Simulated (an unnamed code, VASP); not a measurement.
## Al3Pd in VASP and in the unnamed code

The input INCAR:

```
PREC = Accurate ; ENCUT = 520
EDIFF = 1E-6 ; ISMEAR = 1
SIGMA = 0.1 ; LREAL = False
LASPH = True ; NELM = 100
ALGO = Normal ; ISIF = 2
LWAVE = False ; LCHARG = True
GGA = PS ; LELF = True
LVHAR = True ; NBANDS = 18
```

File KPOINTS:

```
regular mesh
0
Gamma
  4 4 4
```

Contents of POSCAR:

```
Al3Pd
1.0
    3.9087729903      0.0268646257     -0.0140433278
    0.0268646257      3.9243488639      0.0067512147
   -0.0140433278      0.0067512147      3.9542485312
Al Pd
3 1
Direct
    0.9833800000      0.4810900000      0.4730200000
    0.4706800000      0.9964500000      0.5086200000
    0.5171300000      0.5560800000      0.9528100000
    0.0111900000      0.9991600000      0.0361700000
```

Input for the unnamed code:

```yaml
crystal:
  lattice:
    - [3.908772990343518, 0.02686462570625715, -0.014043327830041955]
    - [0.02686462570625715, 3.924348863935326, 0.006751214662944564]
    - [-0.014043327830041955, 0.006751214662944564, 3.954248531248219]
  atoms:
    - { symbol: Al, position: [0.98338, 0.48109, 0.47302] }
    - { symbol: Al, position: [0.47068, 0.99645, 0.50862] }
    - { symbol: Al, position: [0.51713, 0.55608, 0.95281] }
    - { symbol: Pd, position: [0.01119, 0.99916, 0.03617] }
basis:
  ecutwfc: 540.0
  xc_grid: 2
kpoints:
  mp_grid:
    grid: [4, 4, 4]
hamiltonian:
  xc: pbesol
scf:
  convergence:
    dr2_threshold: 1.0e-09
  occupations:
    method: methfessel_paxton
    width: 0.1
output:
  forces: true
  stress: true
```

The cell comes from a database or a generator and needn't be the stable form of this composition.

Alike in both runs: task single point; functional PBEsol; k mesh 4 × 4 × 4; occupations methfessel-paxton of order 1, width 0.1 eV; no spin polarisation.

```csv
,VASP,unnamed code
version,VASP 6.6.1,unnamed code
potentials or method,"VASP PAW PBE potentials, release 64 (Al, Pd)","plane waves, PAW"
plane-wave cutoff (eV),520,540
valence electrons in the cell,19,27
```

The unnamed code gave:

| Quantity | Value |
| --- | --- |
| pressure (GPa) | 3.3 |
| largest component of the traceless stress (GPa) | 2.38 |
| rms of the force components (eV/Å) | 0.621 |

What did VASP give for the same quantities?

Pressure (GPa): 3.3; largest component of the traceless stress (GPa): 2.39; rms of the force components (eV/Å): 0.625.

Atom by atom the forces differ by 0.004 eV/Å (rms over components). The two sets of potentials don't hold the same shells in valence. The unnamed code warned: «stress_scf_threshold_loose».

Caveats: the k mesh is coarse (spacing up to 0.40 Å⁻¹), so the values aren't converged; the PAW data sets were made with another functional, which shifts forces and pressure a little (VASP).
